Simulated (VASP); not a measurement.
# TiCo under strain, part 6 of 7

Aim: follow the pressure of TiCo through compression, expansion and shear. All runs use PBEsol. Left out of this account: 1 further run (self-consistent run: a reference on another mesh). The start is a computed cell from the Materials Project.

VASP 6.6.1; PBEsol, spin-polarised from a ferromagnetic start; plane waves and PAW (Ti_sv, Co).

Still holding for the runs below: The magnetic state follows from one typed start and may not be the lowest.

So far, pressure (GPa): step 2 (bands, cell as listed) -8.56; step 3 (cell volume +4.0 %) -13.8; step 4 (cell volume +8.0 %) -18.0; step 5 (bands, sheared, principal strains -1.3, -0.3, +1.6 %) -8.56; step 6 (cell volume -4.0 %) -2.09.

## 7. Bands, volume times 0.92

The cell is scaled evenly once more. A prediction first. A parabola through the 4 pressures of evenly scaled cells so far, P = -8.55 -146.1 t +297 t² GPa with t = ln(V/V₁) and V₁ the volume at scale 1, gives 5.70 GPa at t = -0.0834.

INCAR

```
SYSTEM = TiCo
PREC = Accurate
ENCUT = 400
EDIFF = 1E-06
NELM = 100
ISMEAR = -1
SIGMA = 0.05
LREAL = .FALSE.
ALGO = Normal
GGA = PS
NBANDS = 25
ISPIN = 2
MAGMOM = 1 2
LASPH = .TRUE.
LMAXMIX = 4
LORBIT = 11
LWAVE = .FALSE.
LCHARG = .FALSE.
KPAR = 2
```

POSCAR

```
TiCo
1.0
    2.9042581827      0.0000000000      0.0000000000
    0.0000000000      2.9042581827      0.0000000000
    0.0000000000      0.0000000000      2.9042581827
Ti Co
1 1
Direct
    0.0000000000      0.0000000000      0.0000000000
    0.5000000000      0.5000000000      0.5000000000
```

KPOINTS

```
Automatic mesh
0
Gamma
13 13 13
0 0 0
```

KPOINTS_OPT

```
Line mode
16
Line-mode
Reciprocal
  0.00000000   0.00000000   0.00000000 GAMMA
  0.00000000   0.50000000   0.00000000 X

  0.00000000   0.50000000   0.00000000 X
  0.50000000   0.50000000   0.00000000 M

  0.50000000   0.50000000   0.00000000 M
  0.00000000   0.00000000   0.00000000 GAMMA

  0.00000000   0.00000000   0.00000000 GAMMA
  0.50000000   0.50000000   0.50000000 R

  0.50000000   0.50000000   0.50000000 R
  0.00000000   0.50000000   0.00000000 X

  0.50000000   0.50000000   0.00000000 M
  0.50000000   0.50000000   0.50000000 R
```

The projector-augmented-wave data sets are Ti_sv and Co (PBE family, release 64).

On the command line:

```
mpirun -np 2 vasp_std
```

The program printed:

```text
[... set-up lines as in an earlier step ...]
 entering main loop
       N       E                     dE             d eps       ncg     rms          rms(c)
DAV:   1     0.144840512116E+03    0.14484E+03   -0.79211E+03  8816   0.928E+02
DAV:   2    -0.996919105393E+01   -0.15481E+03   -0.14565E+03  8670   0.249E+02
DAV:   3    -0.186905986055E+02   -0.87214E+01   -0.85907E+01  9623   0.645E+01
DAV:   4    -0.188981179909E+02   -0.20752E+00   -0.20717E+00  9621   0.954E+00
DAV:   5    -0.189038097901E+02   -0.56918E-02   -0.56911E-02  9611   0.153E+00    0.176E+01
DAV:   6    -0.186818944373E+02    0.22192E+00   -0.11517E+01 10090   0.416E+01    0.129E+01
DAV:   7    -0.180174393458E+02    0.66446E+00   -0.15525E+01 10405   0.337E+01    0.138E+01
DAV:   8    -0.168890952192E+02    0.11283E+01   -0.51855E+00 10577   0.165E+01    0.228E+00
DAV:   9    -0.168878793854E+02    0.12158E-02   -0.17288E-01 12056   0.327E+00    0.176E+00
DAV:  10    -0.168852213067E+02    0.26581E-02   -0.29358E-02  9656   0.143E+00    0.855E-01
DAV:  11    -0.168834331494E+02    0.17882E-02   -0.72869E-03 10572   0.731E-01    0.173E-01
DAV:  12    -0.168835785027E+02   -0.14535E-03   -0.54323E-04  9689   0.182E-01    0.737E-02
DAV:  13    -0.168835518604E+02    0.26642E-04   -0.92536E-05 10653   0.744E-02    0.431E-02
DAV:  14    -0.168835393753E+02    0.12485E-04   -0.11003E-05  9373   0.226E-02    0.187E-02
DAV:  15    -0.168835368331E+02    0.25422E-05   -0.24994E-06  8277   0.988E-03    0.989E-03
DAV:  16    -0.168835361307E+02    0.70239E-06   -0.78632E-07  5382   0.585E-03
   1 F= -.16883536E+02 E0= -.16872200E+02  d E =-.226713E-01  mag=     0.3122
 Start KPOINTS_OPT (optional k-point list driver)
k-point batch [1-84\96]
       N       E                     dE             ncg
DAV:   1     0.321706311914E+04   -0.44873E+05     8768
DAV:   2    -0.957924583866E+04   -0.12796E+05     8771
DAV:   3    -0.103396319973E+05   -0.76039E+03     9807
DAV:   4    -0.103563120659E+05   -0.16680E+02     9566
DAV:   5    -0.103567582002E+05   -0.44613E+00     9684
DAV:   6    -0.103567767272E+05   -0.18527E-01    11371
DAV:   7    -0.103567773795E+05   -0.65229E-03     9973
DAV:   8    -0.103567774106E+05   -0.31117E-04     8377
DAV:   9    -0.103567774111E+05   -0.53962E-06     5851
k-point batch [85-96\96]
       N       E                     dE             ncg
DAV:   1     0.460156358226E+05   -0.10481E+05     1288
DAV:   2     0.442371721697E+05   -0.17785E+04     1304
DAV:   3     0.441434059997E+05   -0.93766E+02     1402
DAV:   4     0.441418739708E+05   -0.15320E+01     1462
DAV:   5     0.441418383470E+05   -0.35624E-01     1491
DAV:   6     0.441418366828E+05   -0.16642E-02     1774
DAV:   7     0.441418366543E+05   -0.28484E-04     1402
DAV:   8     0.441418366530E+05   -0.13141E-05     1134
DAV:   9     0.441418366529E+05   -0.58266E-07     1017
```

Elapsed: 47 s, on 2 MPI ranks of Intel Xeon Platinum 8259CL at 2.50GHz (Skylake/Cascade Lake), shared host; peak memory 0.39 GiB; 92 s of CPU time.

From OUTCAR (step 7):

```text
   ENCUT  =  400.0 eV  29.40 Ry    5.42 a.u.   4.74  4.74  4.74*2*pi/ulx,y,z

   NELECT =      21.0000    total number of electrons

 E-fermi :  10.8896

 spin component 1
 k-point     1 :       0.0000    0.0000    0.0000
  band No.  band energies     occupation
    ...
      6       6.5408      1.00000
      7       6.5408      1.00000
      8       9.1528      1.00000
      9       9.1528      1.00000
     10       9.1528      1.00000
     11      11.6225      0.00000
     12      11.6225      0.00000
     13      13.8944      0.00000
     14      13.8944      0.00000
     15      13.8944      0.00000
    ...

 k-point     2 :       0.0769    0.0000    0.0000
  band No.  band energies     occupation
    ...
      6       6.5971      1.00000
      7       6.6045      1.00000
      8       9.1441      1.00000
      9       9.1441      1.00000
     10       9.1760      1.00000
     11      11.5556      0.00000
     12      11.6494      0.00000
     13      13.7095      0.00000
     14      13.7095      0.00000
     15      13.8651      0.00000
    ...

  Total        0.7706840      0.7706840      0.7706840     -0.0000000     -0.0000000      0.0000000
  in kB       50.4058865     50.4058865     50.4058865     -0.0000000     -0.0000000      0.0000000
  external PRESSURE =      50.4058865 kB  Pullay stress =       0.0000000 kB

 POSITION                                       TOTAL-FORCE (eV/Angst)
 -----------------------------------------------------------------------------------
      0.00000      0.00000      0.00000         0.000000      0.000000      0.000000
      1.45213      1.45213      1.45213         0.000000      0.000000      0.000000
 -----------------------------------------------------------------------------------
    total drift:                               -0.000000      0.000000      0.000000

  FREE ENERGIE OF THE ION-ELECTRON SYSTEM (eV)
  ---------------------------------------------------
  free  energy   TOTEN  =       -16.8835361307 eV

  energy  without entropy=      -16.8608648671  energy(sigma->0) =      -16.87220050

 magnetization (x)
# of ion       s       p       d       tot
------------------------------------------
    1       -0.001  -0.004   0.003  -0.002
    2        0.013  -0.001   0.312   0.324
--------------------------------------------------
tot          0.012  -0.005   0.315   0.322

[... 4 parts as in an earlier step ...]

[... 17 further parts left out ...]
```

This step gave:

| Quantity | Value |
| --- | --- |
| SCF cycles | 16 |
| free energy (TOTEN) | -16.88 eV |
| energy at zero smearing | -16.87 eV |
| Fermi energy | 10.89 eV |
| pressure | 5.041 GPa |
| moment of the cell, from the last line of the log | 0.3122 μB |

Spin moment in the PAW sphere by atom:

| atom | spin moment in the PAW sphere (μB) |
| --- | --- |
| Ti1 | -0.002 |
| Co2 | 0.324 |

Spin up. The electronic bands at the labelled points (eV, zero at the Fermi level; # counts the bands kept):

| point | #4 | #5 | #6 | #7 | #8 | #9 | #10 | #11 |
| --- | --- | --- | --- | --- | --- | --- | --- | --- |
| Γ | -1.74 | -1.74 | -1.74 | 0.73 | 0.73 | 3.00 | 3.00 | 3.00 |
| 0.53 of the way | -1.81 | -1.81 | -1.50 | -0.01 | 0.82 | 1.56 | 1.56 | 2.71 |
| X | -1.82 | -1.82 | -1.28 | -0.94 | -0.03 | 0.67 | 0.67 | 2.44 |
| 0.53 of the way | -2.32 | -2.29 | -1.22 | -0.46 | 0.54 | 1.39 | 2.02 | 2.68 |
| M | -2.78 | -0.93 | -0.35 | 0.77 | 0.77 | 1.30 | 2.82 | 2.82 |
| 0.47 of the way | -2.31 | -2.02 | -1.72 | 0.39 | 0.71 | 0.86 | 1.61 | 2.86 |
| Γ | -1.74 | -1.74 | -1.74 | 0.73 | 0.73 | 3.00 | 3.00 | 3.00 |
| 0.47 of the way | -2.39 | -2.39 | -2.32 | 0.72 | 0.72 | 1.72 | 1.72 | 1.85 |
| R | -2.36 | -2.36 | -2.36 | -0.90 | -0.90 | 3.49 | 3.49 | 7.70 |
| 0.47 of the way | -2.67 | -2.36 | -1.58 | -0.52 | 0.17 | 1.51 | 2.70 | 4.51 |
| X | -1.82 | -1.82 | -1.28 | -0.94 | -0.03 | 0.67 | 0.67 | 2.44 |
| jump to M | -2.78 | -0.93 | -0.35 | 0.77 | 0.77 | 1.30 | 2.82 | 2.82 |
| 0.53 of the way | -2.87 | -1.26 | -1.26 | -0.91 | -0.44 | 2.20 | 3.45 | 5.86 |
| R | -2.36 | -2.36 | -2.36 | -0.90 | -0.90 | 3.49 | 3.49 | 7.70 |

Of the projections kept (Ti, Co), the largest for each band there; the rest of the weight can lie on other orbitals:

| point | #4 | #5 | #6 | #7 | #8 | #9 | #10 | #11 |
| --- | --- | --- | --- | --- | --- | --- | --- | --- |
| Γ | Co 0.89 | Co 0.89 | Co 0.89 | Ti 0.59 | Ti 0.59 | Ti 0.87 | Ti 0.87 | Ti 0.87 |
| X | Co 0.98 | Co 0.98 | Co 1.00 | Ti 1.00 | Co 0.95 | Ti 0.92 | Ti 0.92 | Ti 1.00 |
| M | Co 0.78 | Co 1.00 | Co 0.78 | Co 0.60 | Co 0.60 | Ti 0.65 | Ti 0.72 | Ti 0.72 |
| Γ | Co 0.89 | Co 0.89 | Co 0.89 | Ti 0.59 | Ti 0.59 | Ti 0.87 | Ti 0.87 | Ti 0.87 |
| R | Ti 0.74 | Ti 0.74 | Ti 0.74 | Co 1.00 | Co 1.00 | Ti 1.00 | Ti 1.00 | Co 1.00 |
| X | Co 0.98 | Co 0.98 | Co 1.00 | Ti 1.00 | Co 0.95 | Ti 0.92 | Ti 0.92 | Ti 1.00 |

Spin down. Electronic bands along the path, in eV, zero at the Fermi level; # counts the bands kept:

| point | #4 | #5 | #6 | #7 | #8 | #9 | #10 | #11 |
| --- | --- | --- | --- | --- | --- | --- | --- | --- |
| Γ | -1.54 | -1.54 | -1.54 | 0.93 | 0.93 | 3.05 | 3.05 | 3.05 |
| 0.53 of the way | -1.60 | -1.60 | -1.29 | 0.12 | 1.05 | 1.59 | 1.59 | 2.74 |
| X | -1.61 | -1.61 | -1.05 | -0.96 | 0.35 | 0.68 | 0.68 | 2.45 |
| 0.53 of the way | -2.12 | -1.99 | -1.16 | -0.09 | 0.59 | 1.50 | 2.09 | 2.73 |
| M | -2.62 | -0.45 | 0.00 | 0.77 | 0.77 | 1.37 | 2.91 | 2.91 |
| 0.47 of the way | -2.14 | -1.80 | -1.52 | 0.56 | 0.73 | 1.04 | 1.64 | 2.92 |
| Γ | -1.54 | -1.54 | -1.54 | 0.93 | 0.93 | 3.05 | 3.05 | 3.05 |
| 0.47 of the way | -2.22 | -2.22 | -2.15 | 0.90 | 0.90 | 1.77 | 1.77 | 1.91 |
| R | -2.35 | -2.35 | -2.35 | -0.41 | -0.41 | 3.48 | 3.48 | 7.80 |
| 0.47 of the way | -2.51 | -2.17 | -1.56 | -0.12 | 0.40 | 1.54 | 2.74 | 4.57 |
| X | -1.61 | -1.61 | -1.05 | -0.96 | 0.35 | 0.68 | 0.68 | 2.45 |
| jump to M | -2.62 | -0.45 | 0.00 | 0.77 | 0.77 | 1.37 | 2.91 | 2.91 |
| 0.53 of the way | -2.72 | -1.22 | -1.22 | -0.43 | -0.06 | 2.24 | 3.44 | 5.91 |
| R | -2.35 | -2.35 | -2.35 | -0.41 | -0.41 | 3.48 | 3.48 | 7.80 |

Of the projections kept (Ti, Co), the largest for each band there; the rest of the weight can lie on other orbitals:

| point | #4 | #5 | #6 | #7 | #8 | #9 | #10 | #11 |
| --- | --- | --- | --- | --- | --- | --- | --- | --- |
| Γ | Co 0.88 | Co 0.88 | Co 0.88 | Ti 0.55 | Ti 0.55 | Ti 0.85 | Ti 0.85 | Ti 0.85 |
| X | Co 0.98 | Co 0.98 | Co 1.00 | Ti 1.00 | Co 0.96 | Ti 0.92 | Ti 0.92 | Ti 1.00 |
| M | Co 0.77 | Co 1.00 | Co 0.80 | Co 0.60 | Co 0.60 | Ti 0.64 | Ti 0.70 | Ti 0.70 |
| Γ | Co 0.88 | Co 0.88 | Co 0.88 | Ti 0.55 | Ti 0.55 | Ti 0.85 | Ti 0.85 | Ti 0.85 |
| R | Ti 0.74 | Ti 0.74 | Ti 0.74 | Co 1.00 | Co 1.00 | Ti 1.00 | Ti 1.00 | Co 1.00 |
| X | Co 0.98 | Co 0.98 | Co 1.00 | Ti 1.00 | Co 0.96 | Ti 0.92 | Ti 0.92 | Ti 1.00 |

 The pressure is 5.04 GPa. The parabola predicted 5.70 GPa, +0.66 GPa off.

## 8. Bands, atoms displaced by up to 0.03 Å

The atoms are moved off their sites at random, as a crude picture of disorder.

INCAR is that of step 7.

POSCAR

```
TiCo
1.0
    2.9861109900      0.0000000000      0.0000000000
    0.0000000000      2.9861109900      0.0000000000
    0.0000000000      0.0000000000      2.9861109900
Ti Co
1 1
Direct
    0.0055210000      0.0022710000     -0.0033990000
    0.5047930000      0.4914520000      0.4963960000
```

KPOINTS is that of step 7.

KPOINTS_OPT is that of step 7.

On the command line:

```
mpirun -np 2 vasp_std
```

The program printed:

```text
[... set-up lines as in an earlier step ...]
 entering main loop
       N       E                     dE             d eps       ncg     rms          rms(c)
DAV:   1     0.148123922737E+03    0.14812E+03   -0.78916E+03113740   0.911E+02
DAV:   2    -0.984724979402E+01   -0.15797E+03   -0.14877E+03113185   0.248E+02
DAV:   3    -0.188740299310E+02   -0.90268E+01   -0.88790E+01127045   0.650E+01
DAV:   4    -0.191031288702E+02   -0.22910E+00   -0.22868E+00123852   0.985E+00
DAV:   5    -0.191097808938E+02   -0.66520E-02   -0.66513E-02126554   0.161E+00    0.162E+01
DAV:   6    -0.185758159598E+02    0.53396E+00   -0.11126E+01130488   0.416E+01    0.131E+01
DAV:   7    -0.183390970798E+02    0.23672E+00   -0.17715E+01133570   0.333E+01    0.162E+01
DAV:   8    -0.168802095833E+02    0.14589E+01   -0.76395E+00139971   0.184E+01    0.239E+00
DAV:   9    -0.168553151632E+02    0.24894E-01   -0.23678E-01156466   0.348E+00    0.171E+00
DAV:  10    -0.168575117860E+02   -0.21966E-02   -0.24499E-02125184   0.127E+00    0.113E+00
DAV:  11    -0.168586502180E+02   -0.11384E-02   -0.15401E-02128735   0.101E+00    0.659E-01
DAV:  12    -0.168643175546E+02   -0.56673E-02   -0.15772E-02150960   0.928E-01    0.562E-01
DAV:  13    -0.168672342041E+02   -0.29166E-02   -0.27084E-02148616   0.122E+00    0.284E-01
DAV:  14    -0.168674808961E+02   -0.24669E-03   -0.12574E-03129597   0.218E-01    0.127E-01
DAV:  15    -0.168673253719E+02    0.15552E-03   -0.68017E-04144192   0.219E-01    0.115E-01
DAV:  16    -0.168674074441E+02   -0.82072E-04   -0.27415E-04148530   0.137E-01    0.340E-02
DAV:  17    -0.168674194545E+02   -0.12010E-04   -0.24502E-05150900   0.381E-02    0.125E-02
DAV:  18    -0.168674213475E+02   -0.18930E-05   -0.32917E-06 97225   0.130E-02    0.346E-03
DAV:  19    -0.168674216076E+02   -0.26009E-06   -0.64437E-07 57715   0.604E-03
   1 F= -.16867422E+02 E0= -.16859711E+02  d E =-.154218E-01  mag=     0.8154
 Start KPOINTS_OPT (optional k-point list driver)
k-point batch [1-96\96]
       N       E                     dE             ncg
DAV:   1     0.268693302964E+05   -0.55731E+05     9944
DAV:   2     0.121634642302E+05   -0.14706E+05    10124
DAV:   3     0.113017464478E+05   -0.86172E+03    11231
DAV:   4     0.112822825341E+05   -0.19464E+02    11100
DAV:   5     0.112817504515E+05   -0.53208E+00    11163
DAV:   6     0.112817269717E+05   -0.23480E-01    12967
DAV:   7     0.112817260914E+05   -0.88030E-03    11503
DAV:   8     0.112817260475E+05   -0.43888E-04     9527
DAV:   9     0.112817260468E+05   -0.65077E-06     6896
```

Wall time 6.9 min (2 MPI ranks); peak memory 2.4 GiB.

(Continued in part 7 of 7.)

[Lines on the potential files, build, host, timing and source positions are cut from VASP's logs without a mark.]

[Logs are printed without paths, hosts, clocks, repeated set-up lines and the standing remarks that a program may print on its own settings, such as how far it seeks lower states.]

[Hosts, paths, dates, database ids (printed as entryN), source tags and the programs' standing remarks are cut or masked in the printed files.]

[A measured line is paired with the nearest computed mode of its activity, which favours agreement.]

[In band tables of VASP the shares of atoms and orbitals are scaled to a sum of 1 inside the atoms' spheres.]
